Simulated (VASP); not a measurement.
# MgCd3 (P-6m2) in VASP: further runs

MgCd3 is run at these levels: PBEsol; tasks: single point.

Everything below comes from runs of VASP 6.6.1. Logs are shortened: lines on timing, memory, paths and dates and some standing lists are left out, and cuts for length are marked.

## 1. The cell of the first run

The structure is hexagonal, space group P-6m2 (No. 187). The conventional cell has a = 3.026 Å, b = 3.026 Å, c = 9.692 Å, α = 90.00°, β = 90.00°, γ = 120.00°. Mg (site symmetry -6m2) has 6 Cd at 2.97 Å and 6 Mg at 3.03 Å within 3.9 Å. Cd (site symmetry -6m2) has 12 Cd at 3.00 to 3.03 Å within 4.0 Å. Cd (site symmetry 3m) has 3 Mg at 2.97 Å and 9 Cd at 3.00 to 3.03 Å within 3.9 Å.

## 2. Single point, PBEsol

File INCAR:

```
SYSTEM = MgCd3
PREC = Accurate
ENCUT = 520
EDIFF = 1E-6
ISMEAR = -1
SIGMA = 0.05
LREAL = .False.
LASPH = .True.
NELM = 80
ALGO = Normal
ISIF = 2
LWAVE = .False.
LCHARG = .False.
GGA = PS
NBANDS = 27
```

File KPOINTS:

```
regular mesh
0
Gamma
  8 8 3
  0 0 0
```

File POSCAR:

```
MgCd3
1.0
    3.0264036669      0.0000000000      0.0000000000
   -1.5132018383      2.6209424607      0.0000000000
    0.0000000000      0.0000000000      9.6919777720
Mg Cd
1 3
Direct
    0.0000000000      0.0000000000      0.5000000000
    0.0000000000      0.0000000000      0.0000000000
    0.6666666667      0.3333333333      0.7477864600
    0.6666666667      0.3333333333      0.2522135400
```

Potentials or basis: VASP PAW PBE potentials, release 64 (Mg, Cd).

Launch:

```console
$ cat potpaw_PBE.64/Mg/POTCAR potpaw_PBE.64/Cd/POTCAR > POTCAR
$ mpirun -np 1 vasp_std > vasp.out
```

OUTCAR:

```text
SYSTEM = MgCd3
   PREC = Accurate
   ENCUT = 520
   EDIFF = 1E-6
   ISMEAR = -1
   LREAL = .False.
   LASPH = .True.
   NELM = 80
   ISIF = 2
   GGA = PS

 ion  position               nearest neighbor table
   1  0.000  0.000  0.500-   3 2.97   4 2.97   3 2.97   4 2.97   3 2.97   4 2.97
   2  0.000  0.000  0.000-   3 3.00   4 3.00   3 3.00   4 3.00   3 3.00   4 3.00
   3  0.667  0.333  0.748-   1 2.97   1 2.97   1 2.97   2 3.00   2 3.00   2 3.00
   4  0.667  0.333  0.252-   1 2.97   1 2.97   1 2.97   2 3.00   2 3.00   2 3.00

  LATTYP: Found a hexagonal cell.
 ALAT       =     3.0264036669
 C/A-ratio  =     3.2024735755

  Lattice vectors:

 A1 = (   3.0264036669,   0.0000000000,   0.0000000000)
 A2 = (  -1.5132018383,   2.6209424607,   0.0000000000)
 A3 = (   0.0000000000,   0.0000000000,   9.6919777720)

Analysis of symmetry for initial positions (statically):
=====================================================================
 Subroutine PRICEL returns:
 Original cell was already a primitive cell.

 Routine SETGRP: Setting up the symmetry group for a
 hexagonal supercell.

 Subroutine GETGRP returns: Found 12 space group operations
 (whereof 12 operations were pure point group operations)
 out of a pool of 24 trial point group operations.

The static configuration has the point symmetry D_3h.

Analysis of symmetry for dynamics (positions and initial velocities):
=====================================================================
 Subroutine PRICEL returns:
 Original cell was already a primitive cell.

 Routine SETGRP: Setting up the symmetry group for a
 hexagonal supercell.

 Subroutine GETGRP returns: Found 12 space group operations
 (whereof 12 operations were pure point group operations)
 out of a pool of 24 trial point group operations.

The dynamic configuration has the point symmetry D_3h.

 Subroutine INISYM returns: Found 12 space group operations
 (whereof 12 operations are pure point group operations),
 and found     1 'primitive' translations

----------------------------------------------------------------------------------------

                                     Primitive cell

  volume of cell :      76.8771

  direct lattice vectors                    reciprocal lattice vectors
     3.026403667  0.000000000  0.000000000     0.330425188  0.190771072  0.000000000
    -1.513201838  2.620942461  0.000000000     0.000000000  0.381542142  0.000000000
     0.000000000  0.000000000  9.691977772     0.000000000  0.000000000  0.103178115

  length of vectors
     3.026403667  3.026403672  9.691977772     0.381542142  0.381542142  0.103178115

  position of ions in fractional coordinates (direct lattice)
     0.000000000  0.000000000  0.500000000
     0.000000000  0.000000000  0.000000000
     0.666666667  0.333333333  0.747786460
     0.666666667  0.333333333  0.252213540

  ion indices of the primitive-cell ions
   primitive index   ion index
                 1           1
                 2           2
                 3           3
                 4           4

----------------------------------------------------------------------------------------

 KPOINTS: regular mesh

Automatic generation of k-mesh.
 Grid dimensions read from file:
 generate k-points for:    8    8    3

 Generating k-lattice:

  Cartesian coordinates                     Fractional coordinates (reciprocal lattice)
     0.041303148  0.023846384  0.000000000     0.125000000  0.000000000  0.000000000
     0.000000000  0.047692768  0.000000000     0.000000000  0.125000000  0.000000000
     0.000000000  0.000000000  0.034392705     0.000000000  0.000000000  0.333333333

  Length of vectors
     0.047692768  0.047692768  0.034392705

  Shift w.r.t. Gamma in fractional coordinates (k-lattice)
     0.000000000  0.000000000  0.000000000

 Subroutine IBZKPT returns following result:
 ===========================================

 Found     20 irreducible k-points:

 Following reciprocal coordinates:
            Coordinates               Weight
  0.000000  0.000000  0.000000      1.000000
  0.125000 -0.000000  0.000000      6.000000
  0.250000 -0.000000  0.000000      6.000000
  0.375000  0.000000  0.000000      6.000000
  0.500000 -0.000000  0.000000      3.000000
  0.125000  0.125000  0.000000      6.000000
[... 12 lines left out ...]
  0.250000  0.250000  0.333333     12.000000
  0.375000  0.250000  0.333333     12.000000
   k-points           NKPTS =     20   k-points in BZ     NKDIM =     20   number of bands    NBANDS=     27
   number of dos      NEDOS =    301   number of ions     NIONS =      4
   total plane-waves  NPLWV =  41472
   dimension x,y,z NGX =    24 NGY =   24 NGZ =   72
   dimension x,y,z NGXF=    48 NGYF=   48 NGZF=  144
   ions per type =               1   3
   NGX,Y,Z   is equivalent  to a cutoff of  13.18, 13.18, 12.35 a.u.
   NGXF,Y,Z  is equivalent  to a cutoff of  26.37, 26.37, 24.70 a.u.
 SYSTEM =  MgCd3
[... 60 lines left out ...]
 cond. band min:       3.7964504562   @ k =   0.3750   0.1250   0.3333
 fundamental gap:      0.0380467580
 Fermi energy:         3.7829516831

 k-point     1 :       0.0000    0.0000    0.0000
  band No.  band energies     occupation
      1      -6.4136      2.00000
      2      -6.1470      2.00000
      3      -5.9416      2.00000
      4      -5.7760      2.00000
      5      -5.7653      2.00000
      6      -5.7653      2.00000
[... 19 lines left out ...]
     26      17.5226      0.00000
     27      17.5249      0.00000

 k-point     2 :       0.1250   -0.0000    0.0000
  band No.  band energies     occupation
      1      -6.2961      2.00000
      2      -6.0235      2.00000
      3      -5.8793      2.00000
      4      -5.7948      2.00000
      5      -5.7837      2.00000
      6      -5.6973      2.00000
[... 19 lines left out ...]
     26      14.5034      0.00000
     27      15.9942      0.00000

 k-point     3 :       0.2500   -0.0000    0.0000
  band No.  band energies     occupation
      1      -6.2838      2.00000
      2      -6.0906      2.00000
      3      -6.0351      2.00000
      4      -5.9123      2.00000
      5      -5.8038      2.00000
      6      -5.6821      2.00000
[... 19 lines left out ...]
     26      12.6005      0.00000
     27      14.2858      0.00000

 k-point     4 :       0.3750    0.0000    0.0000
  band No.  band energies     occupation
      1      -6.4504      2.00000
      2      -6.3152      2.00000
      3      -6.2638      2.00000
      4      -6.1600      2.00000
      5      -5.9817      2.00000
      6      -5.7171      2.00000
[... 19 lines left out ...]
     26      11.2725      0.00000
     27      12.8126      0.00000

 k-point     5 :       0.5000   -0.0000    0.0000
  band No.  band energies     occupation
      1      -6.5266      2.00000
      2      -6.4179      2.00000
      3      -6.3568      2.00000
      4      -6.2543      2.00000
      5      -6.0584      2.00000
      6      -5.7823      2.00000
[... 19 lines left out ...]
     26      10.7774      0.00000
     27      12.5554      0.00000

 k-point     6 :       0.1250    0.1250    0.0000
  band No.  band energies     occupation
      1      -6.1705      2.00000
      2      -5.9666      2.00000
      3      -5.9642      2.00000
      4      -5.8037      2.00000
      5      -5.8003      2.00000
      6      -5.6579      2.00000
[... 324 lines left out ...]
      1      -6.2458      2.00000
      2      -6.1650      2.00000
      3      -6.0949      2.00000
      4      -5.9534      2.00000
      5      -5.8226      2.00000
      6      -5.8117      2.00000
[... 19 lines left out ...]
     26      10.2382      0.00000
     27      11.3035      0.00000

 k-point    18 :       0.3750    0.1250    0.3333
  band No.  band energies     occupation
      1      -6.3664      2.00000
      2      -6.3378      2.00000
      3      -6.2379      2.00000
      4      -6.1081      2.00000
      5      -5.9328      2.00000
      6      -5.8557      2.00000
[... 19 lines left out ...]
     26       9.5967      0.00000
     27      11.1446      0.00000

 k-point    19 :       0.2500    0.2500    0.3333
  band No.  band energies     occupation
      1      -6.2235      2.00000
      2      -6.1617      2.00000
      3      -6.0271      2.00000
      4      -5.9818      2.00000
      5      -5.8179      2.00000
      6      -5.7872      2.00000
[... 19 lines left out ...]
     26       8.8527      0.00000
     27      10.0164      0.00000

 k-point    20 :       0.3750    0.2500    0.3333
  band No.  band energies     occupation
      1      -6.2566      2.00000
      2      -6.1381      2.00000
      3      -6.0146      2.00000
      4      -5.9915      2.00000
      5      -5.7559      2.00000
      6      -5.7218      2.00000
[... 19 lines left out ...]
     26       8.1109      0.00000
     27       9.6209      0.00000

------------------------ aborting loop because EDIFF is reached ----------------------------------------

  FORCE on cell =-STRESS in cart. coord.  units (eV):
  Direction    XX          YY          ZZ          XY          YZ          ZX
  --------------------------------------------------------------------------------------
  -------------------------------------------------------------------------------------
  Total        2.9394154      2.9394154      2.5027431     -0.0000000      0.0000000      0.0000000
  in kB       61.2596898     61.2596899     52.1591022     -0.0000001      0.0000000      0.0000000
  external PRESSURE =      58.2261606 kB  Pullay stress =       0.0000000 kB

 VOLUME and BASIS-vectors are now :
 -----------------------------------------------------------------------------
  energy-cutoff  :      520.00
  volume of cell :       76.88
      direct lattice vectors                 reciprocal lattice vectors
     3.026403667  0.000000000  0.000000000     0.330425188  0.190771072  0.000000000
    -1.513201838  2.620942461  0.000000000     0.000000000  0.381542142  0.000000000
     0.000000000  0.000000000  9.691977772     0.000000000  0.000000000  0.103178115

 POSITION                                       TOTAL-FORCE (eV/Angst)
 -----------------------------------------------------------------------------------
      0.00000      0.00000      4.84599         0.000000      0.000000     -0.000000
      0.00000      0.00000      0.00000        -0.000000      0.000000     -0.000000
      1.51320      0.87365      7.24753        -0.000000     -0.000000     -0.050121
      1.51320      0.87365      2.44445         0.000000      0.000000      0.050121
 -----------------------------------------------------------------------------------
    total drift:                               -0.000000      0.000000      0.000000

  FREE ENERGIE OF THE ION-ELECTRON SYSTEM (eV)
  ---------------------------------------------------
  free  energy   TOTEN  =        -5.4050561490 eV

  energy  without entropy=       -5.3901376118  energy(sigma->0) =       -5.39759688
```

Wall time 16 s (1 thread of Intel Xeon 6975P-C (Granite Rapids), shared host); peak memory 0.2 GiB.

What came out:

| Item | Value |
| --- | --- |
| Free energy | -5.4051 eV |
| Pressure | 5.8 GPa |
| Largest force | 0.050 eV/Å |
| Band gap on the k mesh | zero (band 19 reaches 4.94 eV, above the bottom of band 20 at 2.75 eV) |

Forces in eV/Å, atoms in the order of the input:
```
Mg   0.000  0.000  0.000
Cd   0.000  0.000  0.000
Cd   0.000  0.000 -0.050
Cd   0.000  0.000  0.050
```

Caveat: the PAW data sets were made with another functional, which shifts forces and pressure a little.

## 3. Single point, PBEsol

This run uses another cell than the first one, of 19.75 Å³/atom, 1.028 times its volume.

File INCAR:

```
SYSTEM = MgCd3
ALGO = Normal
EDIFF = 1E-7
ENCUT = 520
GGA = PS
ISIF = 2
ISMEAR = -1
LASPH = .TRUE.
LCHARG = .FALSE.
LREAL = .FALSE.
LWAVE = .FALSE.
NBANDS = 27
NELM = 80
PREC = Accurate
SIGMA = 0.05
```

File KPOINTS:

```
k-points
0
G
  8 8 3
  0 0 0
```

File POSCAR:

```
MgCd3
1.0
    3.0541703892      0.0000000000      0.0000000000
   -1.5270851995      2.6449891475      0.0000000000
    0.0000000000      0.0000000000      9.7808999663
Mg Cd
1 3
Direct
    0.0000000000      0.0000000000      0.5000000000
    0.0000000000      0.0000000000      0.0000000000
    0.6666666667      0.3333333333      0.7477864600
    0.6666666667      0.3333333333      0.2522135400
```

Potentials or basis: VASP PAW PBE potentials, release 64 (Mg, Cd).

Launch:

```console
$ cat potpaw_PBE.64/Mg/POTCAR potpaw_PBE.64/Cd/POTCAR > POTCAR
$ mpirun -np 1 vasp_std > vasp.out
```

Run time: 16 s. Hardware: 1 thread of Intel Xeon 6975P-C (Granite Rapids), shared host; peak memory 0.21 GiB.

It converged, with:

| Property | Result |
| --- | --- |
| Free energy | -5.4680 eV |
| Pressure | 3.7 GPa |
| Largest force | 0.024 eV/Å |
| Band gap on the k mesh | zero (band 19 reaches 4.71 eV, above the bottom of band 20 at 2.49 eV) |

Forces in eV/Å, atoms in the order of the input:
```
Mg   0.000  0.000  0.000
Cd   0.000  0.000  0.000
Cd   0.000  0.000 -0.024
Cd   0.000  0.000  0.024
```

Stress tensor (GPa, compression positive):
```
3.95 0.00 0.00
0.00 3.95 0.00
0.00 0.00 3.06
```

Levels at points of the mesh, in eV from the Fermi level:
| k point | band 17 | band 18 | band 19 | band 20 | band 21 | band 22 |
| --- | --- | --- | --- | --- | --- | --- |
| (0.00, 0.00, 0.00) | -7.60 | -6.98 | -2.57 | -1.04 | 6.05 | 7.14 |
| (0.50, 0.00, 0.00) | -2.69 | -2.02 | -1.85 | -0.73 | 0.04 | 3.02 |

Caveat: the PAW data sets were made with another functional, which shifts forces and pressure a little.

## 4. Single point, PBEsol

This run uses another cell than the first one, of 20.29 Å³/atom, 1.056 times its volume.

File INCAR:

```
SYSTEM = MgCd3
PREC = Accurate
ENCUT = 520
EDIFF = 1E-7
ISMEAR = -1
SIGMA = 0.05
LREAL = .FALSE.
LASPH = .TRUE.
NELM = 80
ALGO = Normal
ISIF = 2
LWAVE = .FALSE.
LCHARG = .FALSE.
GGA = PS
NBANDS = 27
```

File KPOINTS:

```
Automatic mesh
0
G
  8 8 3
  0 0 0
```

File POSCAR:

```
MgCd3
1.0
    3.0814412106      0.0000000000      0.0000000000
   -1.5407206102      2.6686063717      0.0000000000
    0.0000000000      0.0000000000      9.8682340513
Mg Cd
1 3
Direct
    0.0000000000      0.0000000000      0.5000000000
    0.0000000000      0.0000000000      0.0000000000
    0.6666666667      0.3333333333      0.7477864600
    0.6666666667      0.3333333333      0.2522135400
```

Launch:

```console
$ cat potpaw_PBE.64/Mg/POTCAR potpaw_PBE.64/Cd/POTCAR > POTCAR
$ mpirun -np 1 vasp_std > vasp.out
```

It took 18 s on 1 thread of Intel Xeon 6975P-C (Granite Rapids), shared host; peak memory 0.22 GiB.

The run converged. Its results:

```yaml
Free_energy: -5.5041 eV
Pressure: 1.8 GPa
Largest_force: 0.004 eV/Å
Band_gap_on_the_k_mesh: zero (band 19 reaches 4.49 eV, above the bottom of band 20 at 2.26 eV)
```

Forces in eV/Å, atoms in the order of the input:
```
Mg   0.000  0.000  0.000
Cd   0.000  0.000  0.000
Cd   0.000  0.000 -0.004
Cd   0.000  0.000  0.004
```

Stress tensor (GPa, compression positive):
```
2.09 0.00 0.00
0.00 2.09 0.00
0.00 0.00 1.23
```

Levels at points of the mesh, in eV from the Fermi level:
```tsv
k point	band 17	band 18	band 19	band 20	band 21	band 22
(0.00, 0.00, 0.00)	-7.42	-6.81	-2.44	-1.05	5.99	7.02
(0.50, 0.00, 0.00)	-2.64	-1.91	-1.75	-0.73	0.03	3.02
```

Caveat: the PAW data sets were made with another functional, which shifts forces and pressure a little.

## 5. Single point, PBEsol

This run uses another cell than the first one, of 20.82 Å³/atom, 1.083 times its volume.

File INCAR:

```
ALGO = Normal
EDIFF = 1E-6
ENCUT = 520
GGA = PS
ISIF = 2
ISMEAR = -1
LASPH = True
LCHARG = False
LREAL = False
LWAVE = False
NBANDS = 27
NELM = 60
PREC = Accurate
SIGMA = 0.05
```

File KPOINTS:

```
k-points
0
Gamma
  8 8 3
```

File POSCAR:

```
MgCd3
1.0
    3.1082376966      0.0000000000      0.0000000000
   -1.5541188533      2.6918128093      0.0000000000
    0.0000000000      0.0000000000      9.9540490896
Mg Cd
1 3
Direct
    0.0000000000      0.0000000000      0.5000000000
    0.0000000000      0.0000000000      0.0000000000
    0.6666666667      0.3333333333      0.7477864600
    0.6666666667      0.3333333333      0.2522135400
```

Launch:

```console
$ cat potpaw_PBE.64/Mg/POTCAR potpaw_PBE.64/Cd/POTCAR > POTCAR
$ mpirun -np 1 vasp_std > vasp.out
```

Wall time 16 s (1 thread of Intel Xeon 6975P-C (Granite Rapids), shared host); peak memory 0.21 GiB.

It converged, with:

```yaml
Free_energy: -5.5175 eV
Pressure: 0.2 GPa
Largest_force: 0.012 eV/Å
Band_gap_on_the_k_mesh: zero (band 19 reaches 4.28 eV, above the bottom of band 20 at 2.03 eV)
```

Forces on the atoms (eV/Å):
```
Mg   0.000  0.000  0.000
Cd   0.000  0.000  0.000
Cd   0.000  0.000  0.012
Cd   0.000  0.000 -0.012
```

Stress tensor (GPa, compression positive):
```
 0.51  0.00  0.00
 0.00  0.51  0.00
 0.00  0.00 -0.34
```

Levels at points of the mesh, in eV from the Fermi level:
```csv
k point,band 16,band 17,band 18,band 19,band 20,band 21,band 22,band 23
"(0.00, 0.00, 0.00)",-8.44,-7.24,-6.65,-2.32,-1.05,5.93,6.91,11.66
"(0.50, 0.00, 0.00)",-2.85,-2.59,-1.80,-1.66,-0.73,0.01,3.02,3.18
```

Caveat: the PAW data sets were made with another functional, which shifts forces and pressure a little.

## 6. Single point, PBEsol

This run uses another cell than the first one, of 21.35 Å³/atom, 1.111 times its volume.

File INCAR:

```
PREC = Accurate
ENCUT = 520
EDIFF = 1E-6
ISMEAR = -1
SIGMA = 0.05
LREAL = False
LASPH = True
NELM = 100
ALGO = Normal
ISIF = 2
LWAVE = False
LCHARG = True
GGA = PS
LELF = True
LVHAR = True
NBANDS = 27
```

File KPOINTS:

```
regular mesh
0
Gamma
  8 8 3
```

File POSCAR:

```
MgCd3
1.0
    3.1345799500      0.0000000000      0.0000000000
   -1.5672899800      2.7146258700      0.0000000000
    0.0000000000      0.0000000000     10.0384094600
Mg Cd
1 3
Direct
    0.0000000000      0.0000000000      0.5000000000
    0.0000000000      0.0000000000      0.0000000000
    0.6666666667      0.3333333333      0.7477864600
    0.6666666667      0.3333333333      0.2522135400
```

Potentials or basis: VASP PAW PBE potentials, release 64 (Mg, Cd).

Launch:

```console
$ cat potpaw_PBE.64/Mg/POTCAR potpaw_PBE.64/Cd/POTCAR > POTCAR
$ mpirun -np 1 vasp_std > vasp.out
```

Wall time 18 s (1 thread of Intel Xeon 6975P-C (Granite Rapids), shared host); peak memory 0.21 GiB.

The run converged. Its results:

| Item | Value |
| --- | --- |
| Free energy | -5.5115 eV |
| Pressure | -1.1 GPa |
| Largest force | 0.025 eV/Å |
| Band gap on the k mesh | zero (band 19 reaches 4.08 eV, above the bottom of band 20 at 1.82 eV) |

Forces in eV/Å, atoms in the order of the input:
```
Mg   0.000  0.000  0.000
Cd   0.000  0.000  0.000
Cd   0.000  0.000  0.025
Cd   0.000  0.000 -0.025
```

Stress tensor (GPa, compression positive):
```
-0.83  0.00  0.00
 0.00 -0.83  0.00
 0.00  0.00 -1.66
```

Levels at points of the mesh, in eV from the Fermi level:
| k point | band 17 | band 18 | band 19 | band 20 | band 21 | band 22 |
| --- | --- | --- | --- | --- | --- | --- |
| (0.00, 0.00, 0.00) | -7.08 | -6.50 | -2.20 | -1.06 | 5.87 | 6.80 |
| (0.50, 0.00, 0.00) | -2.54 | -1.70 | -1.57 | -0.74 | 0.00 | 3.02 |

Caveat: the PAW data sets were made with another functional, which shifts forces and pressure a little.

## 7. The runs side by side

```csv
cell,gap on the mesh (eV),pressure (GPa),largest force (eV/Å)
"a = 3.026, b = 3.026, c = 9.692 Å, angles 90.0, 90.0, 120.0°, 4 atoms",none,5.8,0.05
"a = 3.054, b = 3.054, c = 9.781 Å, angles 90.0, 90.0, 120.0°, 4 atoms",none,3.7,0.02
"a = 3.081, b = 3.081, c = 9.868 Å, angles 90.0, 90.0, 120.0°, 4 atoms",none,1.8,-
"a = 3.108, b = 3.108, c = 9.954 Å, angles 90.0, 90.0, 120.0°, 4 atoms",none,0.2,0.01
"a = 3.135, b = 3.135, c = 10.038 Å, angles 90.0, 90.0, 120.0°, 4 atoms",none,-1.1,0.02
```

Alike in all rows: task single point; level PBEsol; potentials or basis VASP PAW PBE potentials, release 64 (Mg, Cd); no spin polarisation; k mesh 8 × 8 × 3; cutoff (eV) 520; smearing fermi-dirac 0.05 eV.

Caveats: the PAW data sets were made with another functional, which shifts forces and pressure a little.

Absolute energies hang on the potentials; compare differences alone.
